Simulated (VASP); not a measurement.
# SrBiO3 (P2_1/c) in VASP: relaxation of cell and atoms with r2SCAN

Aim: the relaxation of cell and atoms of SrBiO3 with r2SCAN.

All numbers are computed with VASP 6.6.1; they aren't measurements. Logs are shortened: lines on timing, memory, paths and dates and some standing lists are left out, and cuts for length are marked.

## (1) The cell of the first run

The structure is monoclinic, space group P2_1/c (No. 14). Conventional cell: a = 5.955 Å, b = 6.144 Å, c = 10.380 Å, α = 90.00°, β = 124.97°, γ = 90.00°. Sr (site symmetry 1) has 8 O at 2.51 to 3.07 Å within 3.3 Å. Within 3.1 Å of Bi (site symmetry -1) lie 6 O at 2.31 to 2.33 Å. Bi (site symmetry -1) has 6 O at 2.14 Å within 2.8 Å. Within 2.8 Å of O (site symmetry 1) lie 2 Bi at 2.14 to 2.33 Å and 2 Sr at 2.53 to 2.79 Å. Within 3.4 Å of O (site symmetry 1) lie 2 Bi at 2.14 to 2.31 Å and 3 Sr at 2.54 to 3.03 Å and 9 O at 2.98 to 3.36 Å. O (site symmetry 1) has 2 Bi at 2.14 to 2.32 Å and 2 Sr at 2.51 to 2.60 Å within 2.8 Å.

## (2) Relaxation of cell and atoms, r2SCAN

Contents of POSCAR:

```
SrBiO3
1.0
    5.9549643000      0.0000000000      0.0000000000
    0.0000000000      6.1441166000      0.0000000000
   -5.9497985000      0.0000000000      8.5054092000
Sr Bi O
4 4 12
Direct
    0.7363705700      0.4488486700      0.7507576600
    0.2636294300      0.9488486700      0.7492423400
    0.2636294300      0.5511513300      0.2492423400
    0.7363705700      0.0511513300      0.2507576600
    0.0000000000      0.0000000000      0.0000000000
    0.0000000000      0.5000000000      0.5000000000
    0.5000000000      0.0000000000      0.5000000000
    0.5000000000      0.5000000000      0.0000000000
    0.6302786800      0.2143999900      0.9411145300
    0.3697213200      0.7143999900      0.5588854700
    0.3697213200      0.7856000100      0.0588854700
    0.6302786800      0.2856000100      0.4411145300
    0.7355912300      0.6940266100      0.9473991600
    0.2644087700      0.1940266100      0.5526008400
    0.2644087700      0.3059733900      0.0526008400
    0.7355912300      0.8059733900      0.4473991600
    0.1563412000      0.5422849100      0.7613588700
    0.8436588000      0.0422849100      0.7386411300
    0.8436588000      0.4577150900      0.2386411300
    0.1563412000      0.9577150900      0.2613588700
```

Contents of INCAR.step1:

```
SYSTEM = SrBiO3
PREC     = Accurate       ! precision mode
ENCUT    = 600            ! plane-wave cutoff, eV
ISMEAR   = -1             ! smearing method
SIGMA    = 0.01           ! smearing width, eV
LREAL    = Auto         
LASPH    = .True.         ! aspherical terms in the spheres
NELM     = 80             ! most SCF steps
GGA      = PE             ! functional
ALGO     = Normal         ! electronic algorithm
EDIFF    = 1E-4           ! SCF threshold, eV
LWAVE    = .True.         ! write WAVECAR
LCHARG   = .False.        ! write CHGCAR
KPAR     = 8
```

Contents of INCAR.step2:

```
SYSTEM = SrBiO3
PREC     = Accurate       ! precision mode
ENCUT    = 600            ! plane-wave cutoff, eV
EDIFF    = 1E-6           ! SCF threshold, eV
ISMEAR   = -1             ! smearing method
SIGMA    = 0.01           ! smearing width, eV
LREAL    = Auto         
LASPH    = .True.         ! aspherical terms in the spheres
NELM     = 80             ! most SCF steps
ALGO     = Normal         ! electronic algorithm
ISIF     = 3              ! what is computed and relaxed
LWAVE    = .False.        ! write WAVECAR
LCHARG   = .False.        ! write CHGCAR
METAGGA  = R2SCAN         ! meta-GGA
LMIXTAU  = .True.       
IBRION   = 2              ! ionic algorithm
NSW      = 80             ! ionic steps
EDIFFG   = -0.01          ! ionic threshold
ISTART   = 1            
KPAR     = 8
```

Contents of KPOINTS:

```
Automatic mesh
0
Gamma
  6 5 3
  0 0 0
```

Potentials or basis: VASP PAW PBE potentials, release 64 (Sr_sv, Bi_d, O).

The run is started by

```sh
$ cat potpaw_PBE.64/Sr_sv/POTCAR potpaw_PBE.64/Bi_d/POTCAR potpaw_PBE.64/O/POTCAR > POTCAR
$ cp INCAR.step1 INCAR
$ mpirun -np 8 vasp_std > vasp.out
$ cp INCAR.step2 INCAR
$ mpirun -np 8 vasp_std > vasp.out
```

OUTCAR:

```text
SYSTEM = SrBiO3
   PREC = Accurate
   ENCUT = 600
   EDIFF = 1E-6
   ISMEAR = -1
   LREAL = Auto
   LASPH = .True.
   NELM = 80
   ISIF = 3
   METAGGA = R2SCAN
   IBRION = 2
   NSW = 80
   EDIFFG = -0.01
   ISTART = 1

 ion  position               nearest neighbor table
   1  0.736  0.449  0.751-  17 2.51  10 2.53  13 2.54  18 2.60   9 2.79  14 2.82  15 3.03  12 3.07
                             5 3.48   7 3.49   8 3.60   6 3.61   8 3.74   6 3.74   5 4.00   7 4.00
   2  0.264  0.949  0.749-  18 2.51   9 2.53  14 2.54  17 2.60  10 2.79  13 2.82  16 3.03  11 3.07
                             6 3.48   8 3.49   7 3.60   5 3.61   7 3.74   5 3.74   6 4.00   8 4.00
   3  0.264  0.551  0.249-  19 2.51  12 2.53  15 2.54  20 2.60  11 2.79  16 2.82  13 3.03  10 3.07
                             5 3.48   7 3.49   8 3.60   6 3.61   8 3.74   6 3.74   5 4.00   7 4.00
   4  0.736  0.051  0.251-  20 2.51  11 2.53  16 2.54  19 2.60  12 2.79  15 2.82  14 3.03   9 3.07
                             6 3.48   8 3.49   7 3.60   5 3.61   7 3.74   5 3.74   6 4.00   8 4.00
   5  0.000  0.000  0.000-  13 2.31  15 2.31  18 2.32  20 2.32   9 2.33  11 2.33   1 3.48   3 3.48
                             4 3.61   2 3.61   4 3.74   2 3.74   1 4.00   3 4.00
   6  0.000  0.500  0.500-  14 2.31  16 2.31  17 2.32  19 2.32  10 2.33  12 2.33   2 3.48   4 3.48
                             1 3.61   3 3.61   1 3.74   3 3.74   2 4.00   4 4.00
   7  0.500  0.000  0.500-  14 2.14  16 2.14  18 2.14  20 2.14  10 2.14  12 2.14   1 3.49   3 3.49
                             2 3.60   4 3.60   2 3.74   4 3.74   1 4.00   3 4.00
   8  0.500  0.500  0.000-  13 2.14  15 2.14  17 2.14  19 2.14   9 2.14  11 2.14   2 3.49   4 3.49
                             3 3.60   1 3.60   3 3.74   1 3.74   2 4.00   4 4.00
   9  0.630  0.214  0.941-   8 2.14   5 2.33   2 2.53   1 2.79   4 3.07
  10  0.370  0.714  0.559-   7 2.14   6 2.33   1 2.53   2 2.79   3 3.07
  11  0.370  0.786  0.059-   8 2.14   5 2.33   4 2.53   3 2.79   2 3.07
  12  0.630  0.286  0.441-   7 2.14   6 2.33   3 2.53   4 2.79   1 3.07
  13  0.736  0.694  0.947-   8 2.14   5 2.31   1 2.54   2 2.82   3 3.03
  14  0.264  0.194  0.553-   7 2.14   6 2.31   2 2.54   1 2.82   4 3.03
  15  0.264  0.306  0.053-   8 2.14   5 2.31   3 2.54   4 2.82   1 3.03
  16  0.736  0.806  0.447-   7 2.14   6 2.31   4 2.54   3 2.82   2 3.03
  17  0.156  0.542  0.761-   8 2.14   6 2.32   1 2.51   2 2.60
  18  0.844  0.042  0.739-   7 2.14   5 2.32   2 2.51   1 2.60
  19  0.844  0.458  0.239-   8 2.14   6 2.32   3 2.51   4 2.60
  20  0.156  0.958  0.261-   7 2.14   5 2.32   4 2.51   3 2.60

  LATTYP: Found a simple monoclinic cell.
 ALAT       =     5.9549643000
 B/A-ratio  =     1.0317638008
 C/A-ratio  =     1.4282891282
 COS(beta)  =    -0.0006073546

  Lattice vectors:

 A1 = (   5.9549643000,   0.0000000000,   0.0000000000)
 A2 = (   0.0000000000,  -6.1441166000,   0.0000000000)
 A3 = (  -0.0051658000,   0.0000000000,  -8.5054092000)

Analysis of symmetry for initial positions (statically):
=====================================================================
 Subroutine PRICEL returns:
 Original cell was already a primitive cell.
[... 192 lines left out ...]
 non-spin polarized calculation
  energy-cutoff  :      600.00
  volume of cell :      311.20
 maximum number of plane-waves:     10418
   NGX = 23   NGY = 25   NGZ = 41

--------------------------------------- Ionic step        1  -------------------------------------------

 number of electron     172.0000001 magnetization

 Free energy of the ion-electron system (eV)
  ---------------------------------------------------
  ext. energy  EPLUGINS =         0.00000000
  ---------------------------------------------------
  free energy    TOTEN  =      -406.27270613 eV

  energy without entropy =     -406.27270613  energy(sigma->0) =     -406.27270613

------------------------ aborting loop because EDIFF is reached ----------------------------------------

  FORCE on cell =-STRESS in cart. coord.  units (eV):
  Direction    XX          YY          ZZ          XY          YZ          ZX
  --------------------------------------------------------------------------------------
  -------------------------------------------------------------------------------------
  Total       -0.3775397     -0.3503217     -0.3250309      0.0000000      0.0000000      0.0652255
  in kB       -1.9437452     -1.8036151     -1.6734064      0.0000000      0.0000000      0.3358105
  external PRESSURE =      -1.8069222 kB  Pullay stress =       0.0000000 kB
[... 143 lines left out ...]
  FREE ENERGIE OF THE ION-ELECTRON SYSTEM (eV)
  ---------------------------------------------------
  free  energy   TOTEN  =      -406.2771975431 eV

  energy  without entropy=     -406.2771975431  energy(sigma->0) =     -406.27719754

[... ionic steps 4 to 8 ...]

--------------------------------------- Ionic step        9  -------------------------------------------

 number of electron     171.9999997 magnetization

------------------------ aborting loop because EDIFF is reached ----------------------------------------
[... 103 lines left out ...]
--------------------------------------- Ionic step       11  -------------------------------------------

 number of electron     171.9999996 magnetization

 Free energy of the ion-electron system (eV)
  ---------------------------------------------------
  ext. energy  EPLUGINS =         0.00000000
  ---------------------------------------------------
  free energy    TOTEN  =      -406.27793696 eV

  energy without entropy =     -406.27793696  energy(sigma->0) =     -406.27793696

 E-fermi :   4.4821     XC(G=0): -11.0085

 val. band max:        4.2589322983   @ k =  -0.3333   0.4000   0.3333
 cond. band min:       4.9924013587   @ k =   0.5000   0.0000  -0.0000
 fundamental gap:      0.7334690603
 Fermi energy:         4.4821252603

 k-point     1 :       0.0000    0.0000    0.0000
  band No.  band energies     occupation
      1     -30.3240      2.00000
      2     -30.3168      2.00000
      3     -30.3062      2.00000
      4     -30.3005      2.00000
      5     -19.3144      2.00000
      6     -19.3054      2.00000
[... 2413 lines left out ...]
     97      10.8962      0.00000
     98      11.0276      0.00000

 [... further k-points ...]

 [bands above 98 left out]

------------------------ aborting loop because EDIFF is reached ----------------------------------------

  FORCE on cell =-STRESS in cart. coord.  units (eV):
  Direction    XX          YY          ZZ          XY          YZ          ZX
  --------------------------------------------------------------------------------------
  -------------------------------------------------------------------------------------
  Total       -0.0263273     -0.0080065     -0.0300501      0.0000000      0.0000000      0.0358985
  in kB       -0.1356595     -0.0412559     -0.1548424      0.0000000      0.0000000      0.1849781
  external PRESSURE =      -0.1105859 kB  Pullay stress =       0.0000000 kB
[... 35 lines left out ...]
  FREE ENERGIE OF THE ION-ELECTRON SYSTEM (eV)
  ---------------------------------------------------
  free  energy   TOTEN  =      -406.2779369570 eV

  energy  without entropy=     -406.2779369570  energy(sigma->0) =     -406.27793696

 reached required accuracy - stopping structural energy minimisation
```

OUTCAR.step1:

```text
SYSTEM = SrBiO3
   PREC = Accurate
   ENCUT = 600
   ISMEAR = -1
   LREAL = Auto
   LASPH = .True.
[... 2718 lines left out ...]
     -2.97490      3.07206      4.25270        -0.000000      0.000000      0.000000
[... 12 lines left out ...]
      3.60409      2.81225      2.02974         0.102033     -0.030674      0.078154
     -0.62403      5.88431      2.22296        -0.102033     -0.030674     -0.078154
 -----------------------------------------------------------------------------------
    total drift:                               -0.000000     -0.000000      0.000000

  FREE ENERGIE OF THE ION-ELECTRON SYSTEM (eV)
  ---------------------------------------------------
  free  energy   TOTEN  =      -118.3475571181 eV

  energy  without entropy=     -118.3475571181  energy(sigma->0) =     -118.34755712
```

OSZICAR.step1:

```text
N       E                     dE             d eps       ncg     rms          rms(c)
DAV:   1     0.239396752584E+04    0.23940E+04   -0.90692E+04  6180   0.207E+03
DAV:   2     0.294064426500E+03   -0.20999E+04   -0.20189E+04  6572   0.564E+02
DAV:   3    -0.103403046369E+03   -0.39747E+03   -0.38158E+03  7026   0.241E+02
DAV:   4    -0.137084600534E+03   -0.33682E+02   -0.33272E+02  8656   0.680E+01
DAV:   5    -0.138659947185E+03   -0.15753E+01   -0.15712E+01 10384   0.135E+01    0.374E+01
DAV:   6    -0.117756817615E+03    0.20903E+02   -0.10189E+02  9721   0.656E+01    0.301E+01
DAV:   7    -0.118472257989E+03   -0.71544E+00   -0.13257E+01  7264   0.110E+01    0.167E+01
DAV:   8    -0.118445260659E+03    0.26997E-01   -0.26711E+00  8648   0.651E+00    0.269E+00
DAV:   9    -0.118339032953E+03    0.10623E+00   -0.85428E-01  8912   0.386E+00    0.698E-01
DAV:  10    -0.118345620606E+03   -0.65877E-02   -0.70897E-02  9104   0.115E+00    0.209E-01
DAV:  11    -0.118347061472E+03   -0.14409E-02   -0.62083E-03  9496   0.299E-01    0.102E-01
DAV:  12    -0.118347490219E+03   -0.42875E-03   -0.10339E-03  7184   0.111E-01    0.510E-02
DAV:  13    -0.118347557118E+03   -0.66899E-04   -0.13455E-04  4608   0.617E-02
   1 F= -.11834756E+03 E0= -.11834756E+03  d E =-.170674E-11
```

Wall time 74 min (8 MPI ranks of Intel Xeon Platinum 8488C (Sapphire Rapids), shared host); peak memory 1.1 GiB.

Results:

| Item | Value |
| --- | --- |
| Free energy | -406.2779 eV |
| Relaxed volume | 15.55 Å³/atom |
| Relaxed cell | a = 5.955 Å, b = 6.139 Å, c = 10.378 Å, α = 90.00°, β = 124.96°, γ = 90.00° |
| Space group after relaxing (to 0.1 Å) | P2_1/c (No. 14) |
| Energy gained by relaxing | 0.3 meV/atom |
| Ionic steps | 11 |
| Pressure after relaxing | 0.0 GPa |
| Largest force after relaxing | 0.009 eV/Å |
| Band gap on the k mesh | 0.73 eV (least direct gap 1.39 eV) |

Forces in eV/Å, atoms in the order of the input:
```
Sr   0.003  0.002  0.001
Sr  -0.003  0.002 -0.001
Sr  -0.003 -0.002 -0.001
Sr   0.003 -0.002  0.001
Bi   0.000  0.000  0.000
Bi   0.000  0.000  0.000
Bi   0.000  0.000  0.000
Bi   0.000  0.000  0.000
O   -0.001  0.001  0.004
O    0.001  0.001 -0.004
O    0.001 -0.001 -0.004
O   -0.001 -0.001  0.004
O   -0.007 -0.006  0.001
O    0.007 -0.006 -0.001
O    0.007  0.006 -0.001
O   -0.007  0.006  0.001
O    0.004 -0.001  0.000
O   -0.004 -0.001  0.000
O   -0.004  0.001  0.000
O    0.004  0.001  0.000
```

The path:
```tsv
step	energy change (eV)	largest force (eV/Å)	pressure (GPa)	volume (Å³)
1	0.0000	0.1208	-0.18	311.20
2	-0.0045	0.0278	0.19	310.41
3	-0.0045	0.0218	0.21	310.34
4	-0.0050	0.0118	-0.09	311.16
5	-0.0051	0.0126	-0.02	310.97
6	-0.0051	0.0126	-0.02	310.95
7	-0.0051	0.0131	0.01	310.88
8	-0.0051	0.0126	0.01	310.94
9	-0.0051	0.0108	-0.01	310.95
10	-0.0052	0.0104	-0.03	311.00
11	-0.0052	0.0089	-0.01	310.93
```

Final structure:
```
CELL_PARAMETERS angstrom
5.95500 0.00000 0.00137
0.00000 6.13879 0.00000
-5.94787 0.00000 8.50418
ATOMIC_POSITIONS crystal
Sr 0.73646 0.44949 0.75069
Sr 0.26354 0.94949 0.74931
Sr 0.26354 0.55051 0.24931
Sr 0.73646 0.05051 0.25069
Bi 0.00000 0.00000 0.00000
Bi 0.00000 0.50000 0.50000
Bi 0.50000 0.00000 0.50000
Bi 0.50000 0.50000 0.00000
O 0.62970 0.21509 0.94126
O 0.37030 0.71509 0.55874
O 0.37030 0.78491 0.05874
O 0.62970 0.28491 0.44126
O 0.73494 0.69327 0.94760
O 0.26506 0.19327 0.55240
O 0.26506 0.30673 0.05240
O 0.73494 0.80673 0.44760
O 0.15757 0.54188 0.76222
O 0.84243 0.04188 0.73778
O 0.84243 0.45812 0.23778
O 0.15757 0.95812 0.26222
```

Caveat: the PAW data sets were made with another functional, which shifts forces and pressure a little; spin-orbit coupling is left out, which moves the levels of the heavy elements; an odd mesh through Γ misses points on the zone boundary, where band edges can lie.
